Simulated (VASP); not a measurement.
# A VASP study of MnSb (PBE + U): structure first, properties next, part 10 of 13

What structure does MnSb take at this level, and what are its properties? The start is a cell from a database of measured crystal structures.

VASP 6.6.1, plane waves and PAW; the level of theory is named at each step.

Still holding for the runs below: The magnetic order is the lowest of the few collinear ones that converged above; longer or canted patterns were not tried. A U on the itinerant d states of such a compound is hard to justify; it moves the bands at the Fermi level and favours large moments.

So far, pressure (GPa): step 2 (magnetic order: ferromagnetic) 7.32; step 8 (relaxing cell and atoms (PBE + U)) -0.0528; step 9 (second relaxation) 0.0232; step 10 (single point with fields (PBE + U)) 0.0198; step 11 (bands along the symmetry lines (PBE + U)) 0.0230.

The database entry behind the starting cell differs from later determinations by our own check (a about 0.5 % long), so it need not match the best structure at ambient conditions.

**12. Density of states (PBE + U)**

Level of this step: PBE, DFT+U (Mn d 4 eV), spin-polarised from a ferromagnetic start; plane waves and PAW (Mn_pv, Sb) (VASP).

A density of states needs more k-points than a total energy; ISMEAR = -5 takes tetrahedra, and LORBIT projects the states on the PAW spheres. The mesh is finer than in the run before.

Input file INCAR:

```
SYSTEM = MnSb
PREC = Accurate
ENCUT = 400
EDIFF = 1E-06
NELM = 100
ISMEAR = -5
SIGMA = 0.05
LREAL = .FALSE.
ALGO = Normal
GGA = PE
NBANDS = 39
ISPIN = 2
MAGMOM = 4.328 4.328 -0.205 -0.205
LDAU = .TRUE.
LDAUTYPE = 2
LDAUL = 2 -1
LDAUU = 4 0
LDAUJ = 0 0
LDAUPRINT = 1
LASPH = .TRUE.
LMAXMIX = 4
LORBIT = 11
LWAVE = .FALSE.
LCHARG = .FALSE.
KPAR = 8
NEDOS = 2001
```

Input file POSCAR:

```
MnSb
1.0
    4.2740251999      0.0000000000      0.0000000000
   -2.1370125999      3.7014143995      0.0000000000
    0.0000000000      0.0000000000      6.0776023387
Mn Sb
2 2
Direct
    0.0000000000      0.0000000000      0.0000000000
    0.0000000000      0.0000000000      0.5000000000
    0.3333333333      0.6666666667      0.2500000000
    0.6666666667      0.3333333333      0.7500000000
```

Input file KPOINTS:

```
Automatic mesh
0
Gamma
9 9 6
0 0 0
```

The projector-augmented-wave data sets are Mn_pv and Sb (PBE family, release 64).

Launch:

```
$ mpirun -np 8 vasp_std
```

The program printed:

```text
[... set-up lines as in an earlier step ...]
 entering main loop
       N       E                     dE             d eps       ncg     rms          rms(c)
DAV:   1     0.288902387939E+03    0.28890E+03   -0.15728E+04  8312   0.737E+02
DAV:   2    -0.583221625887E+01   -0.29473E+03   -0.27900E+03  7734   0.247E+02
DAV:   3    -0.215637049361E+02   -0.15731E+02   -0.15491E+02  8841   0.661E+01
DAV:   4    -0.218056129373E+02   -0.24191E+00   -0.24183E+00  8442   0.815E+00
DAV:   5    -0.218113064494E+02   -0.56935E-02   -0.56943E-02  8345   0.130E+00    0.123E+01
DAV:   6    -0.223759086631E+02   -0.56460E+00   -0.10756E+01  8229   0.329E+01    0.170E+01
DAV:   7    -0.224776075403E+02   -0.10170E+00   -0.17406E+00  8106   0.114E+01    0.672E+00
DAV:   8    -0.224678680500E+02    0.97395E-02   -0.17886E-01  8682   0.328E+00    0.358E+00
DAV:   9    -0.224621757419E+02    0.56923E-02   -0.47600E-02  8135   0.151E+00    0.102E+00
DAV:  10    -0.224673326640E+02   -0.51569E-02   -0.77543E-03  8282   0.734E-01    0.340E-01
DAV:  11    -0.224679901793E+02   -0.65752E-03   -0.17332E-03  8813   0.265E-01    0.146E-01
DAV:  12    -0.224680618589E+02   -0.71680E-04   -0.35150E-04  8181   0.156E-01    0.909E-02
DAV:  13    -0.224681164071E+02   -0.54548E-04   -0.51038E-05  8325   0.450E-02    0.279E-02
DAV:  14    -0.224681228332E+02   -0.64261E-05   -0.12198E-05  8472   0.203E-02    0.105E-02
DAV:  15    -0.224681236493E+02   -0.81609E-06   -0.22798E-06  6975   0.107E-02
   1 F= -.22468124E+02 E0= -.22468124E+02  d E =0.000000E+00  mag=     8.1359
 -----------------------------------------------------------------------------
|                                                                             |
|           W    W    AA    RRRRR   N    N  II  N    N   GGGG   !!!           |
|           W    W   A  A   R    R  NN   N  II  NN   N  G    G  !!!           |
|           W    W  A    A  R    R  N N  N  II  N N  N  G       !!!           |
|           W WW W  AAAAAA  RRRRR   N  N N  II  N  N N  G  GGG   !            |
|           WW  WW  A    A  R   R   N   NN  II  N   NN  G    G                |
|           W    W  A    A  R    R  N    N  II  N    N   GGGG   !!!           |
|                                                                             |
|     Tetrahedron method does not include variations of the Fermi             |
|     occupations, so forces and stress will be inaccurate. We suggest        |
|     using a different smearing scheme ISMEAR = 1 or 2 for metals in         |
|     relaxations.                                                            |
|                                                                             |
 -----------------------------------------------------------------------------
```

Elapsed: 35 s, on 8 MPI ranks of Intel Xeon 6975P-C (Granite Rapids), shared host; peak memory 2.6 GiB; 4.4 min of CPU time.

From OUTCAR (step 12):

```text
   k-points           NKPTS =     48   k-points in BZ     NKDIM =     48   number of bands    NBANDS=     39

   NELECT =      36.0000    total number of electrons

atom =   1  type =  1  l = 2

 onsite density matrix

spin component  1

  0.9158 -0.0000 -0.0000  0.0096  0.0000
 -0.0000  0.9119 -0.0000  0.0000  0.0096
 -0.0000 -0.0000  0.9192 -0.0000 -0.0000
  0.0096  0.0000 -0.0000  0.9119  0.0000
  0.0000  0.0096 -0.0000  0.0000  0.9158

spin component  2

  0.0598  0.0000 -0.0000 -0.0524 -0.0000
  0.0000  0.0877  0.0000  0.0000 -0.0524
 -0.0000  0.0000  0.0389  0.0000 -0.0000
 -0.0524  0.0000  0.0000  0.0877 -0.0000
 -0.0000 -0.0524 -0.0000 -0.0000  0.0598

 occupancies and eigenvectors

  o =  0.0196  v =  0.0000  0.0000  0.0000  0.0000  0.0000  0.3984 -0.5270  0.0000  0.3063 -0.6854      0.0000  0.0000  0.0000  0.0000  0.0000  0.0000  0.0000  0.0000  0.0000  0.0000
  o =  0.0196  v =  0.0000  0.0000  0.0000  0.0000  0.0000  0.6854  0.3063  0.0000  0.5270  0.3984      0.0000  0.0000  0.0000  0.0000  0.0000  0.0000  0.0000  0.0000  0.0000  0.0000
  o =  0.0389  v =  0.0000  0.0000  0.0000  0.0000  0.0000  0.0000  0.0000 -1.0000  0.0000  0.0000      0.0000  0.0000  0.0000  0.0000  0.0000  0.0000  0.0000  0.0000  0.0000  0.0000
  o =  0.1279  v =  0.0000  0.0000  0.0000  0.0000  0.0000  0.3072  0.6847 -0.0000 -0.3995 -0.5265      0.0000  0.0000  0.0000  0.0000  0.0000  0.0000  0.0000  0.0000  0.0000  0.0000
  o =  0.1279  v =  0.0000  0.0000  0.0000  0.0000  0.0000 -0.5265  0.3995  0.0000  0.6847 -0.3072      0.0000  0.0000  0.0000  0.0000  0.0000  0.0000  0.0000  0.0000  0.0000  0.0000
  o =  0.9041  v =  0.3186  0.6692  0.0000 -0.3904 -0.5461  0.0000  0.0000  0.0000  0.0000  0.0000      0.0000  0.0000  0.0000  0.0000  0.0000  0.0000  0.0000  0.0000  0.0000  0.0000
  o =  0.9041  v = -0.5461  0.3904 -0.0000  0.6692 -0.3186  0.0000  0.0000  0.0000  0.0000  0.0000      0.0000  0.0000  0.0000  0.0000  0.0000  0.0000  0.0000  0.0000  0.0000  0.0000
  o =  0.9192  v = -0.0000 -0.0000 -1.0000 -0.0000 -0.0000  0.0000  0.0000  0.0000  0.0000  0.0000      0.0000  0.0000  0.0000  0.0000  0.0000  0.0000  0.0000  0.0000  0.0000  0.0000
  o =  0.9236  v =  0.3904 -0.5461 -0.0000  0.3186 -0.6692  0.0000  0.0000  0.0000  0.0000  0.0000      0.0000  0.0000  0.0000  0.0000  0.0000  0.0000  0.0000  0.0000  0.0000  0.0000
  o =  0.9236  v =  0.6692  0.3186 -0.0000  0.5461  0.3904  0.0000  0.0000  0.0000  0.0000  0.0000      0.0000  0.0000  0.0000  0.0000  0.0000  0.0000  0.0000  0.0000  0.0000  0.0000

atom =   2  type =  1  l = 2

 onsite density matrix

spin component  1

  0.9158  0.0000 -0.0000 -0.0096  0.0000
  0.0000  0.9119  0.0000  0.0000 -0.0096
 -0.0000  0.0000  0.9192  0.0000 -0.0000
 -0.0096  0.0000  0.0000  0.9119 -0.0000
  0.0000 -0.0096 -0.0000 -0.0000  0.9158

spin component  2

  0.0598 -0.0000 -0.0000  0.0524 -0.0000
 -0.0000  0.0877 -0.0000  0.0000  0.0524
 -0.0000 -0.0000  0.0389 -0.0000 -0.0000
  0.0524  0.0000 -0.0000  0.0877  0.0000
 -0.0000  0.0524 -0.0000  0.0000  0.0598

 occupancies and eigenvectors

  o =  0.0196  v =  0.0000  0.0000  0.0000  0.0000  0.0000  0.3985  0.5270  0.0000 -0.3064 -0.6853      0.0000  0.0000  0.0000  0.0000  0.0000  0.0000  0.0000  0.0000  0.0000  0.0000
  o =  0.0196  v =  0.0000  0.0000  0.0000  0.0000  0.0000  0.6853 -0.3064  0.0000 -0.5270  0.3985      0.0000  0.0000  0.0000  0.0000  0.0000  0.0000  0.0000  0.0000  0.0000  0.0000
  o =  0.0389  v =  0.0000  0.0000  0.0000  0.0000  0.0000  0.0000 -0.0000 -1.0000 -0.0000  0.0000      0.0000  0.0000  0.0000  0.0000  0.0000  0.0000  0.0000  0.0000  0.0000  0.0000
  o =  0.1279  v =  0.0000  0.0000  0.0000  0.0000  0.0000  0.3072 -0.6847 -0.0000  0.3995 -0.5265      0.0000  0.0000  0.0000  0.0000  0.0000  0.0000  0.0000  0.0000  0.0000  0.0000
  o =  0.1279  v =  0.0000  0.0000  0.0000  0.0000  0.0000 -0.5265 -0.3995  0.0000 -0.6847 -0.3072      0.0000  0.0000  0.0000  0.0000  0.0000  0.0000  0.0000  0.0000  0.0000  0.0000
  o =  0.9041  v =  0.3186 -0.6692  0.0000  0.3904 -0.5461  0.0000  0.0000  0.0000  0.0000  0.0000      0.0000  0.0000  0.0000  0.0000  0.0000  0.0000  0.0000  0.0000  0.0000  0.0000
  o =  0.9041  v = -0.5461 -0.3904 -0.0000 -0.6692 -0.3186  0.0000  0.0000  0.0000  0.0000  0.0000      0.0000  0.0000  0.0000  0.0000  0.0000  0.0000  0.0000  0.0000  0.0000  0.0000
  o =  0.9192  v = -0.0000  0.0000 -1.0000  0.0000 -0.0000  0.0000  0.0000  0.0000  0.0000  0.0000      0.0000  0.0000  0.0000  0.0000  0.0000  0.0000  0.0000  0.0000  0.0000  0.0000
  o =  0.9236  v =  0.3904  0.5461 -0.0000 -0.3186 -0.6692  0.0000  0.0000  0.0000  0.0000  0.0000      0.0000  0.0000  0.0000  0.0000  0.0000  0.0000  0.0000  0.0000  0.0000  0.0000
  o =  0.9236  v =  0.6692 -0.3186 -0.0000 -0.5461  0.3904  0.0000  0.0000  0.0000  0.0000  0.0000      0.0000  0.0000  0.0000  0.0000  0.0000  0.0000  0.0000  0.0000  0.0000  0.0000

 E-fermi :   6.6555

 spin component 1
 k-point     1 :       0.0000    0.0000    0.0000
  band No.  band energies     occupation
    ...
     16       1.8077      1.00000
     17       2.1902      1.00000
     18       2.1902      1.00000
     19       3.5667      1.00000
     20       7.0368      0.55580
     21       7.0369     -0.27952
     22       7.9550      0.00000
     23       7.9550      0.00000
     24       8.8961      0.00000
     25       9.3029      0.00000
    ...

 k-point     2 :       0.1111    0.0000    0.0000
  band No.  band energies     occupation
    ...
     17       2.1763      1.00000
     18       2.1895      1.00000
     19       3.5782      1.00000
     20       5.8277      1.01988
     21       6.5174      0.91629
     22       7.2884     -0.00481
     23       8.2906      0.00000
     24       8.8010      0.00000
     25      10.1281      0.00000
     26      10.5179      0.00000
    ...

  Total       -0.2978977     -0.2978977      0.3630372     -0.0000000     -0.0000000      0.0000000
  in kB       -4.9641021     -4.9641021      6.0495725     -0.0000000     -0.0000000      0.0000000
  external PRESSURE =      -1.2928772 kB  Pullay stress =       0.0000000 kB

 POSITION                                       TOTAL-FORCE (eV/Angst)
 -----------------------------------------------------------------------------------
      0.00000      0.00000      0.00000         0.000000     -0.000000     -0.000000
      0.00000      0.00000      3.03880         0.000000     -0.000000     -0.000000
     -0.00000      2.46761      1.51940        -0.000000      0.000000     -0.000000
      2.13701      1.23380      4.55820         0.000000     -0.000000      0.000000
 -----------------------------------------------------------------------------------
    total drift:                               -0.000000      0.000000     -0.000000

  FREE ENERGIE OF THE ION-ELECTRON SYSTEM (eV)
  ---------------------------------------------------
  free  energy   TOTEN  =       -22.4681236493 eV

  energy  without entropy=      -22.4681236493  energy(sigma->0) =      -22.46812365

 magnetization (x)
# of ion       s       p       d       tot
------------------------------------------
    1        0.050   0.029   4.231   4.310
    2        0.050   0.029   4.231   4.310
    3        0.016  -0.244   0.003  -0.225
    4        0.016  -0.244   0.003  -0.225
--------------------------------------------------
tot          0.133  -0.432   8.469   8.170

[... 7 parts as in an earlier step ...]

[... 14 further parts left out ...]
```

With tetrahedra the forces and stress of a metal are not exact derivatives of the energy.

This step gave:

- irreducible k-points: 48
- free energy (TOTEN): -22.47 eV
- Fermi energy: 6.655 eV
- pressure: -0.1293 GPa
- moment of the cell, from the last line of the log: 8.136 μB
- DOS at the Fermi level: 1.182 states/eV/cell

The density of states has structure finer than the step of the table below, so its rows give means over 0.5 eV, whole bins alone (the curve runs from -12.0 to 4.41 eV). Peaks (eV: height): total down -8.90: 2.32, 2.13: 8.54, 2.94: 7.82, 3.75: 3.03; total up -8.90: 3.00, -5.37: 13.2, -4.78: 12.4, -4.56: 10.3; Mn d up -5.37: 9.76, -4.78: 11.0, -4.56: 8.92; Mn d down 2.13: 6.25, 2.94: 5.88, 3.31: 2.02; Sb p up -5.37: 0.576, -5.15: 0.256, -1.18: 0.282, 1.54: 0.411.

States under -12.0 eV and over 4.4 eV are left out. Density of states against energy, zero at the Fermi level; means over each step; 7 of 12 lines; values in states/eV/cell:

```tsv
energy (eV)	total down	total up	Mn d up	Mn d down	Sb p up	Sb p down	Mn s up
-11.5	0	0	0	0	0	0	0
-11.0	0.0547	0.0215	0	0	2.4e-5	1.2e-4	0.00158
-10.5	0.314	0.252	3.8e-4	1.1e-4	0.00105	0.00141	0.0164
-10.0	0.553	0.469	0.00352	0.00131	0.00293	0.00334	0.0235
-9.5	1.07	0.849	0.0187	0.00607	0.00477	0.00521	0.0254
-9.0	1.72	1.98	0.128	0.0256	0.00474	0.00457	0.0214
-8.5	0.294	0.437	0.0314	0.00447	6.6e-4	3.6e-4	0.00207
-8.0	0	0	0	0	0	0	0
-7.5	0	0	0	0	0	0	0
-7.0	0	0	0	0	0	0	0
-6.5	0	0	0	0	0	0	0
-6.0	0	0.443	0.229	0	0.0295	0	0.0324
-5.5	0	4.82	3.45	0	0.221	0	0.0745
-5.0	0.148	8.71	7.45	0.00285	0.159	0.0295	0.0275
-4.5	1.07	6.06	5.24	0.0223	0.0884	0.224	0.0630
-4.0	1.15	0.856	0.387	0.0341	0.0815	0.259	0.0588
-3.5	0.966	0.870	0.280	0.0371	0.110	0.224	0.0660
-3.0	0.892	1.11	0.309	0.0446	0.169	0.218	0.0650
-2.5	1.27	1.08	0.216	0.0739	0.200	0.330	0.0485
-2.0	1.85	0.991	0.148	0.188	0.206	0.508	0.0350
-1.5	1.70	0.934	0.121	0.291	0.216	0.470	0.0227
-1.0	1.92	1.03	0.128	0.398	0.251	0.527	0.0176
-0.5	0.774	0.852	0.104	0.175	0.218	0.209	0.0191
0.0	0.209	0.956	0.116	0.0558	0.256	0.0507	0.0268
0.5	0.317	1.10	0.128	0.150	0.322	0.0149	0.0236
1.0	0.915	1.04	0.123	0.500	0.337	0.0355	0.0204
1.5	1.70	1.05	0.121	1.05	0.374	0.0263	0.0237
2.0	4.69	0.258	0.0194	3.29	0.0782	0.0559	0.0237
2.5	4.17	0.250	0.0112	3.11	0.0257	0.0546	0.0512
3.0	4.64	0.742	0.0358	3.51	0.0810	0.153	0.128
3.5	2.55	1.21	0.0634	1.61	0.130	0.193	0.163
4.0	1.24	1.23	0.0593	0.710	0.148	0.138	0.153
```

The finer mesh and the other smearing move the Fermi level by +0.13 eV from the 6×6×4 run, one measure of the sampling error in the zero of the bands above. Of the states within 0.3 eV of the Fermi level, the largest shares in the PAW spheres are Sb p 26 % and Mn d 15 %. The rest lies in smaller channels or between the spheres.

(Continued in part 11 of 13.)

[Lines on the potential files, build, host, timing and source positions are cut from VASP's logs without a mark.]

[Logs are printed without paths, hosts, clocks, repeated set-up lines and the standing remarks that a program may print on its own settings, such as how far it seeks lower states.]

[Hosts, paths, dates, database ids (printed as entryN), source tags and the programs' standing remarks are cut or masked in the printed files.]

[A measured line is paired with the nearest computed mode of its activity, which favours agreement.]

[In band tables of VASP the shares of atoms and orbitals are scaled to a sum of 1 inside the atoms' spheres.]
